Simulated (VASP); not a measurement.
# SiH4 on the (0 0 1) face of PtSe2, part 5 of 6

Wanted: the adsorption energy and geometry of SiH4 on the (0 0 1) face of PtSe2. The molecule starts over a top site, tilted. The start is a cell from a database of measured crystal structures.

VASP 6.6.1, plane waves and PAW; the level of theory is named at each step.

So far. Step 4 (The free molecule): Energy at zero smearing: -19.08475 eV. Step 6 (Going on with the relaxation): The run ended after 2 ionic steps, 0.001 eV below its first step, once the forces on the free atoms met EDIFFG = -0.05.

The database entry behind the starting cell has ideal inner coordinates that were not refined, so it need not match the best structure at ambient conditions.

## Step 7: Potential and states with the molecule

Level of this step: RPBE; plane waves and PAW (Se, Pt, H, Si) (VASP).

A static run like the clean slab's shows how the vacuum level shifts, by charge transfer, by any dipole of the adsorbate and by the slab's own rearrangement.

File INCAR:

```
SYSTEM = SiH4Pt4Se8
PREC = Normal
ENCUT = 300
EDIFF = 1E-06
NELM = 120
ISMEAR = 0
SIGMA = 0.05
LREAL = Auto
ALGO = Fast
GGA = RP
NBANDS = 86
LASPH = .TRUE.
LORBIT = 11
LWAVE = .FALSE.
LCHARG = .TRUE.
NCORE = 4
IDIPOL = 3
LDIPOL = .TRUE.
DIPOL = 0.5 0.5 0.482
LVHAR = .TRUE.
LVACPOTAV = .TRUE.
NEDOS = 1500
```

File POSCAR:

```
SiH4Pt4Se8
1.0
    7.4480012092      0.0000000000      0.0000000000
   -3.7240006046      6.4501582546      0.0000000000
    0.0000000000      0.0000000000     22.8732000000
Se Pt H Si
8 4 4 1
Direct
    0.3333333300      0.1666666700      0.3471311400
    0.3333333300      0.6666666700      0.3471311400
    0.8333333300      0.1666666700      0.3471311400
    0.8333333300      0.6666666700      0.3471311400
    0.1665914234      0.3333037361      0.4640662260
    0.1665103758      0.8332977087      0.4640364879
    0.6667022461      0.3333738943      0.4640817390
    0.6667656661      0.8333695934      0.4636942644
    0.9999448621      0.0000150769      0.4054736702
    0.9999528051      0.4999416577      0.4055989228
    0.4999968643      0.0000682617      0.4055663060
    0.5000262779      0.5000349911      0.4055711743
    0.6101269846      0.8504321883      0.6200697788
    0.6556395566      0.8404819701      0.7257544299
    0.6972804894      0.6012990601      0.6615831871
    0.9552563403      0.9699809745      0.6606426355
    0.7293242512      0.8156718635      0.6670445969
```

File KPOINTS:

```
Automatic mesh
0
Gamma
3 3 1
0 0 0
```

The projector-augmented-wave data sets are Se, Pt, H and Si (PBE family, release 64).

Launch:

```sh
$ mpirun -np 4 vasp_std
```

Log:

```text
[... set-up lines as in an earlier step ...]
 entering main loop
       N       E                     dE             d eps       ncg     rms          rms(c)
DAV:   1     0.541682032771E+03    0.54168E+03   -0.23162E+04   860   0.537E+02
DAV:   2    -0.351624338230E+01   -0.54520E+03   -0.48136E+03  1234   0.141E+02
DAV:   3    -0.744605065545E+02   -0.70944E+02   -0.69632E+02  1104   0.543E+01
DAV:   4    -0.759065014052E+02   -0.14460E+01   -0.14418E+01  1040   0.882E+00
DAV:   5    -0.759372313004E+02   -0.30730E-01   -0.30711E-01  1120   0.125E+00    0.250E+01
RMM:   6    -0.727580337145E+02    0.31792E+01   -0.15586E+01   942   0.905E+00    0.142E+01
RMM:   7    -0.718098095400E+02    0.94822E+00   -0.27486E+00   973   0.420E+00    0.663E+00
RMM:   8    -0.714973436103E+02    0.31247E+00   -0.50640E-01  1061   0.184E+00    0.901E-01
RMM:   9    -0.714941605250E+02    0.31831E-02   -0.10769E-01  1106   0.820E-01    0.486E-01
RMM:  10    -0.714938145229E+02    0.34600E-03   -0.10200E-02  1133   0.268E-01    0.352E-01
RMM:  11    -0.714931890763E+02    0.62545E-03   -0.62940E-03  1105   0.220E-01    0.174E-01
RMM:  12    -0.714926329265E+02    0.55615E-03   -0.22229E-03  1112   0.123E-01    0.464E-02
RMM:  13    -0.714931737950E+02   -0.54087E-03   -0.83306E-04  1164   0.642E-02    0.472E-02
RMM:  14    -0.714932794958E+02   -0.10570E-03   -0.14712E-04  1203   0.269E-02    0.279E-02
RMM:  15    -0.714934045068E+02   -0.12501E-03   -0.37623E-05  1179   0.127E-02    0.326E-02
RMM:  16    -0.714934598753E+02   -0.55369E-04   -0.87149E-06  1044   0.589E-03    0.312E-02
RMM:  17    -0.714938399408E+02   -0.38007E-03   -0.70048E-05  1162   0.166E-02    0.336E-02
RMM:  18    -0.714938305961E+02    0.93447E-05   -0.11249E-05  1047   0.541E-03    0.287E-02
RMM:  19    -0.714938341057E+02   -0.35096E-05   -0.37308E-06   946   0.364E-03    0.502E-02
RMM:  20    -0.714939971889E+02   -0.16308E-03   -0.44940E-05  1176   0.126E-02    0.833E-02
RMM:  21    -0.714940616945E+02   -0.64506E-04   -0.63039E-06   963   0.487E-03    0.418E-02
RMM:  22    -0.714940701991E+02   -0.85046E-05   -0.31439E-06   918   0.319E-03    0.115E-02
RMM:  23    -0.714940940430E+02   -0.23844E-04   -0.48007E-07   866   0.122E-03    0.199E-02
RMM:  24    -0.714941099512E+02   -0.15908E-04   -0.10288E-06   912   0.191E-03    0.578E-03
RMM:  25    -0.714941142408E+02   -0.42896E-05   -0.45631E-07   856   0.105E-03    0.373E-03
RMM:  26    -0.714941185019E+02   -0.42611E-05   -0.82803E-08   664   0.541E-04    0.136E-03
RMM:  27    -0.714941197275E+02   -0.12256E-05   -0.64495E-08   764   0.631E-04    0.450E-04
RMM:  28    -0.714941199687E+02   -0.24117E-06   -0.68167E-09   623   0.379E-04
 [... a notice as in an earlier step ...]

   1 F= -.71494120E+02 E0= -.71494120E+02  d E =-.299923E-11
```

Run time: 30 s. Hardware: 4 MPI ranks of Intel Xeon 6975P-C (Granite Rapids), shared host; peak memory 0.71 GiB.

Parts of OUTCAR (step 7):

```text
   k-points           NKPTS =      5   k-points in BZ     NKDIM =      5   number of bands    NBANDS=     86

   NELECT =      96.0000    total number of electrons

 dipolmoment           0.000000      0.000000     -0.000072 electrons x Angstroem

 E-fermi :  -2.6455

 k-point     1 :       0.0000    0.0000    0.0000
  band No.  band energies     occupation
    ...
     44      -4.3148      2.00000
     45      -4.1805      2.00000
     46      -3.5115      2.00000
     47      -2.8773      2.00000
     48      -2.8769      2.00000
     49      -0.5193      0.00000
     50      -0.5187      0.00000
     51      -0.5123      0.00000
     52      -0.2471      0.00000
     53      -0.2407      0.00000
    ...

  Total        3.1556190      3.1750495     -0.7268099      0.0029463      0.0011232     -0.0038227
  in kB        4.6010622      4.6293930     -1.0597279      0.0042958      0.0016376     -0.0055738
  external PRESSURE =       2.7235758 kB  Pullay stress =       0.0000000 kB

 POSITION                                       TOTAL-FORCE (eV/Angst)
 -----------------------------------------------------------------------------------
      1.86200      1.07503      7.94000         0.004835      0.005156     -0.010835
     -0.00000      4.30011      7.94000        -0.005039     -0.001292     -0.003244
      5.58600      1.07503      7.94000        -0.008048      0.008247     -0.011037
      3.72400      4.30011      7.94000         0.004057     -0.009090     -0.010987
     -0.00045      2.14986     10.61468         0.004446     -0.003631     -0.000941
     -1.86303      5.37490     10.61400         0.000928      0.004958      0.002805
      3.72411      2.15031     10.61503        -0.002810     -0.000711      0.002205
      1.86260      5.37537     10.60617         0.000157      0.001420      0.038864
      7.44753      0.00010      9.27448         0.012926      0.004547      0.003736
      5.58587      3.22470      9.27735        -0.000206      0.005378     -0.021279
      3.72372      0.00044      9.27660        -0.006194     -0.002219     -0.018445
      1.86207      3.22530      9.27671        -0.001548     -0.011868     -0.030496
      1.37722      5.48542     14.18298         0.014677     -0.002282      0.048733
      1.75325      5.42124     16.60033         0.008501     -0.001591     -0.013586
      2.95411      3.87847     15.13252        -0.013082      0.014790      0.006832
      3.50254      6.25653     15.11101        -0.016301     -0.003949      0.004616
      2.39445      5.26121     15.25744         0.002701     -0.007862      0.013060
 -----------------------------------------------------------------------------------
    total drift:                               -0.004959     -0.002399     -0.075872

  FREE ENERGIE OF THE ION-ELECTRON SYSTEM (eV)
  ---------------------------------------------------
  free  energy   TOTEN  =       -71.4941199687 eV

  energy  without entropy=      -71.4941199687  energy(sigma->0) =      -71.49411997

 vacuum level on the upper side and lower side of the slab         2.703         2.703

[... 5 parts as in an earlier step ...]

[... 10 further parts left out ...]
```

This step gave:

```yaml
electronic_cycles: 28
fermi_energy: -2.646 eV
dipole_moment: 0, 0, -7.20e-5 e·Å
vacuum_levels: 2.703, 2.703 eV
ionisation_potentials_of_the_upper_and_lower_face: 5.580, 5.580 eV
electron_affinities_of_the_upper_and_lower_face: 3.953, 3.953 eV
```

The density of states has structure finer than the step of the table below, so its rows give means over 1 eV, whole bins alone (the curve runs from -12.0 to 9.52 eV). Peaks (eV: height): total -4.8: 50.1, -3.5: 37.2, -2.9: 56.8, 1.7: 54.9; Se s -4.8: 0.798, -3.4: 0.885, 1.7: 1.05, 6.3: 0.790; Se p -4.8: 11.3, -0.7: 11.1, -0.1: 11.5, 1.7: 17.2; Pt s -5.5: 4.26, -2.3: 1.82, 5.5: 3.10, 6.3: 4.02; Pt p -1.4: 1.97, -0.7: 2.10, 6.3: 1.78, 8.1: 2.01.

Means over bins of 0.084 eV. Density of states against energy, zero at the valence-band top; means over each step; 7 of 9 lines; values in states/eV/cell:

```tsv
energy (eV)	total	Se s	Se p	Pt s	Pt p	Pt d	H s
-9	0	0	0	0	0	0	0
-8	1.99	1.7e-5	6.7e-5	8.3e-6	0	0	0.390
-7	0	0	0	0	0	0	0
-6	2.57	0.0375	0.667	0.483	0.00999	0.495	0
-5	16.0	0.207	3.65	0.654	0.242	7.29	4.4e-4
-4	11.7	0.222	2.62	0.369	0.340	5.02	0.00297
-3	15.0	0.128	1.40	0.114	0.186	5.55	1.92
-2	13.0	0.185	1.93	0.576	0.355	7.70	0.00208
-1	13.6	0.103	4.68	0.0462	0.909	4.24	0.00233
0	5.79	0.00413	2.87	2.0e-4	0.325	0.823	0.00148
1	0.0225	9.5e-4	0.00622	0	4.7e-4	0.00747	0
2	12.7	0.305	4.14	0.0192	0.0644	4.24	0.00103
3	3.24	3.2e-5	1.43	0	0.00638	0.978	0
4	0.222	0.0107	7.9e-4	0.00797	0	3.4e-4	4.9e-4
5	9.57	0.156	0.446	0.781	0.112	0.108	0.159
6	14.7	0.255	0.978	1.24	0.379	0.184	0.187
7	14.0	0.259	0.445	0.198	0.413	0.113	0.0971
8	16.9	0.234	0.625	0.0822	0.867	0.179	0.112
9	4.32	0.0366	0.104	0.00878	0.180	0.0526	0.0508
```

Zero at the Fermi level. The planar average of the electrostatic potential by height:

```tsv
height (Å)	planar average of the electrostatic potential (eV)
0.0	5.35
0.5	5.35
1.0	5.35
1.5	5.35
2.0	5.35
2.5	5.35
3.0	5.35
3.5	5.35
4.0	5.35
4.5	5.35
5.0	5.34
5.5	5.31
6.0	5.19
6.5	4.70
7.0	2.73
7.5	-4.69
8.0	-7.45
8.5	-8.16
9.0	-10.2
9.5	-10.5
10.0	-8.19
10.5	-7.56
11.0	-5.31
11.5	2.16
12.0	4.58
12.5	5.15
13.0	5.27
13.5	5.20
14.0	4.76
14.5	4.06
15.0	1.67
15.5	1.89
16.0	4.19
16.5	4.73
17.0	5.10
17.5	5.30
18.0	5.34
18.5	5.35
19.0	5.35
19.5	5.35
20.0	5.35
20.5	5.35
21.0	5.35
21.5	5.35
22.0	5.35
22.5	5.35
```

Density of states in the PAW spheres, an atom over height of the layer and energy from the Fermi level.

Ten even steps from '_' (0.00 states/eV) to '@' (3.92 states/eV), each cell a mean:
```
______________
______________
::..::________
..--..________
..::..________
..::..________
__..__________
..@@..________
__::__________
__--__----**--
__++__________
..++..________
__::__________
..==..________
..##..________
__::__________
__..__________
______________
______________
______________
______________
______________
```
Columns: height of the layer (Å) from 7.9 to 16.6 (not evenly spaced); rows upwards: energy from the Fermi level (eV) from -7.9 to 0.5.

Valence density in the ca plane at fractional y = 0.833, with atoms of Se and H and Si within 0.2 Å of it. It is the smooth field of the valence electrons, not physical close to the nuclei.

Ten even steps from '0' (0.0 e/Å³) to '9' (1.3 e/Å³), each cell a mean:
```
01233333211000000000000000000000000000000000
01234444210000000000001110000000000000000000
01223333211100000000012321000000000000000000
00111122233210000000012221100000000000000000
00000012355541000000121013210000000000000000
00000002453463100001232025641000000000000000
00000002440263100002664236982000000000000000
00000002454553100004974223651000000000000000
00000112355531000002542111110000000000000000
00112222222210000000110000000000000000000000
01233333211000000000000000000000000000000000
01234444210000000000000000000000000000000000
01223333211100000000000000000000000000000000
00111122233210000000000000000000000000000000
00000011355541000000000000000000000000000000
00000002453463100000000000000000000000000000
00000002440263100000000000000000000000000000
00000002454563100000000000000000000000000000
00000112345531000000000000000000000000000000
00112222222210000000000000000000000000000000
```
Columns run along c (16.0 Å, from fractional 0.30 to 1.00 of the cell), rows up along a (7.4 Å). Atoms in or near the plane, at fractional coordinates: Se at (0.46, 0.17), Se at (0.46, 0.67), H at (0.62, 0.61), H at (0.73, 0.66), Si at (0.67, 0.73).

Electrostatic potential energy in the ca plane at fractional y = 0.833, with atoms of Se and H and Si within 0.2 Å of it. With pseudopotentials it is smooth inside the atoms' cores, unlike the true potential.

Values in eV, 11 rows by 16 columns, each cell a mean:
```
  3   3   3   3   2  -1  -6  -8  -1   1   2   2   2   0   1   2
  3   3   3   3   2  -1  -4  -5  -2   0   2   2  -3 -18  -3   2
  3   3   3   3   2   1   0  -2 -26 -16   2   2 -14 -43 -12   2
  3   3   3   3   2   2   1  -4 -36 -29   1   2 -12 -35 -17  -2
  3   3   3   3   2   1   0  -2 -27 -17   2   1 -11  -4  -3   1
  3   3   3   3   2  -1  -4  -5  -3   0   2   2   1   2   2   3
  3   3   3   3   2  -2  -6  -7  -1   1   2   3   3   3   3   3
  3   3   3   3   2   0  -2  -2 -10  -5   2   3   3   3   3   3
  3   3   3   3   2   2   1  -3 -35 -26   1   3   3   3   3   3
  3   3   3   3   2   2   1  -3 -35 -27   1   3   3   3   3   3
  3   3   3   3   2   1  -1  -2 -11  -6   2   3   3   2   2   3
```
Columns run along c (16.0 Å, from fractional 0.08 to 0.78 of the cell; values clipped at the 3rd and 97th percentile), rows up along a (7.4 Å). Atoms in or near the plane, at fractional coordinates: Se at (0.46, 0.17), Se at (0.46, 0.67), H at (0.62, 0.61), H at (0.73, 0.66), Si at (0.67, 0.73).

The map of layer states is cut here 0.5 eV above the Fermi level, so it leaves out the states above that.

At the end the adsorbate's closest contact with the slab is H-Se at 3.61 Å, nearly straight above the slab's atom, and its lowest atom lies 3.57 Å above the highest atom of the slab.

The vacuum level lies 5.58 eV above the highest filled level at the upper face; both faces agree, as the slab has next to no dipole.

The program found no field-free point at its default tolerance, but its printed level agrees with the flat part of the planar average.

## Step 8: Derived quantities

This step: slab, RPBE; plane waves and PAW (VASP 6.6.1).

No new run; the numbers come from the runs before.

Numbers from this step:

```
adsorption energy                                        : -0.003430 eV
highest filled level below the vacuum, with the molecule : 5.580 eV
shortest molecule-surface distance                       : 3.611 Å
nearest pair                                             : H-Se
change of that level's depth                             : 6.00e-4 eV
ionisation potential at the upper face                   : 5.579 eV
```

Adsorption energy = -71.494 eV (slab with the molecule) less -52.406 eV (clean slab) less -19.085 eV (free molecule), all at zero smearing; the cell's area is 48.0 Å².

[end of part 5 of 6]

[Lines on the potential files, build, host, timing and source positions are cut from VASP's logs without a mark.]

[Logs are printed without paths, hosts, clocks, repeated set-up lines and the standing remarks that a program may print on its own settings, such as how far it seeks lower states.]

[Hosts, paths, dates, database ids (printed as entryN), source tags and the programs' standing remarks are cut or masked in the printed files.]

[Runs that stopped without an error message from VASP are left out.]

[In band tables of VASP the shares of atoms and orbitals are scaled to a sum of 1 inside the atoms' spheres.]
